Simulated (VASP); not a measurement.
# GaP: self-consistent run

GaP, Imm2 (no. 44), 2 atoms in the cell. R2SCAN; PAW potentials Ga_d, P (PBE set).

The cell is changed on purpose: last atom moved by 0.05 Å along z, cell strained by +1.5% along z.

What the run is for: forces; Accuracy asked: standard.

## Input

INCAR:
```
SYSTEM = GaP
ALGO = Normal ; EDIFF = 1E-7
EFERMI = MIDGAP ; ENCUT = 600
GGA_COMPAT = .False. ; ISIF = 2
ISMEAR = 0 ; KPAR = 2
LASPH = .True. ; LCHARG = .False.
LMIXTAU = .True. ; LREAL = .False.
LWAVE = .False. ; METAGGA = R2SCAN
NBANDS = 29 ; NELM = 120
PREC = Accurate ; SIGMA = 0.03
```

KPOINTS:
```
Automatic mesh
0
Gamma
  14 14 14
  0 0 0
```

POSCAR:
```
GaP
1.0
    0.0000000000      2.7252500000      2.7661287500
    2.7252500000      0.0000000000      2.7661287500
    2.7252500000      2.7252500000      0.0000000000
Ga P
1 1
Direct
    0.0000000000      0.0000000000      0.0000000000
    0.7591734700      0.7591734700      0.7408265300
```

Commands:
```
cat potpaw_PBE.64/Ga_d/POTCAR potpaw_PBE.64/P/POTCAR > POTCAR
mpirun -np 2 vasp_std > vasp.out
```

## Result

- Pressure (GPa): -1.22
- Gap on the mesh (eV): 1.647
- Fermi level (eV): 5.313

Levels at the zone centre (eV from the valence top there):

| 1 | 2 | 3 |
|---|---|---|
| -0.234 | 0.000 | 2.031 |

The largest force is 0.499 eV/A.

VASP 6.6.1 took 734 s on 2 cores (Intel Xeon Platinum 8488C (Sapphire Rapids)), a shared host.
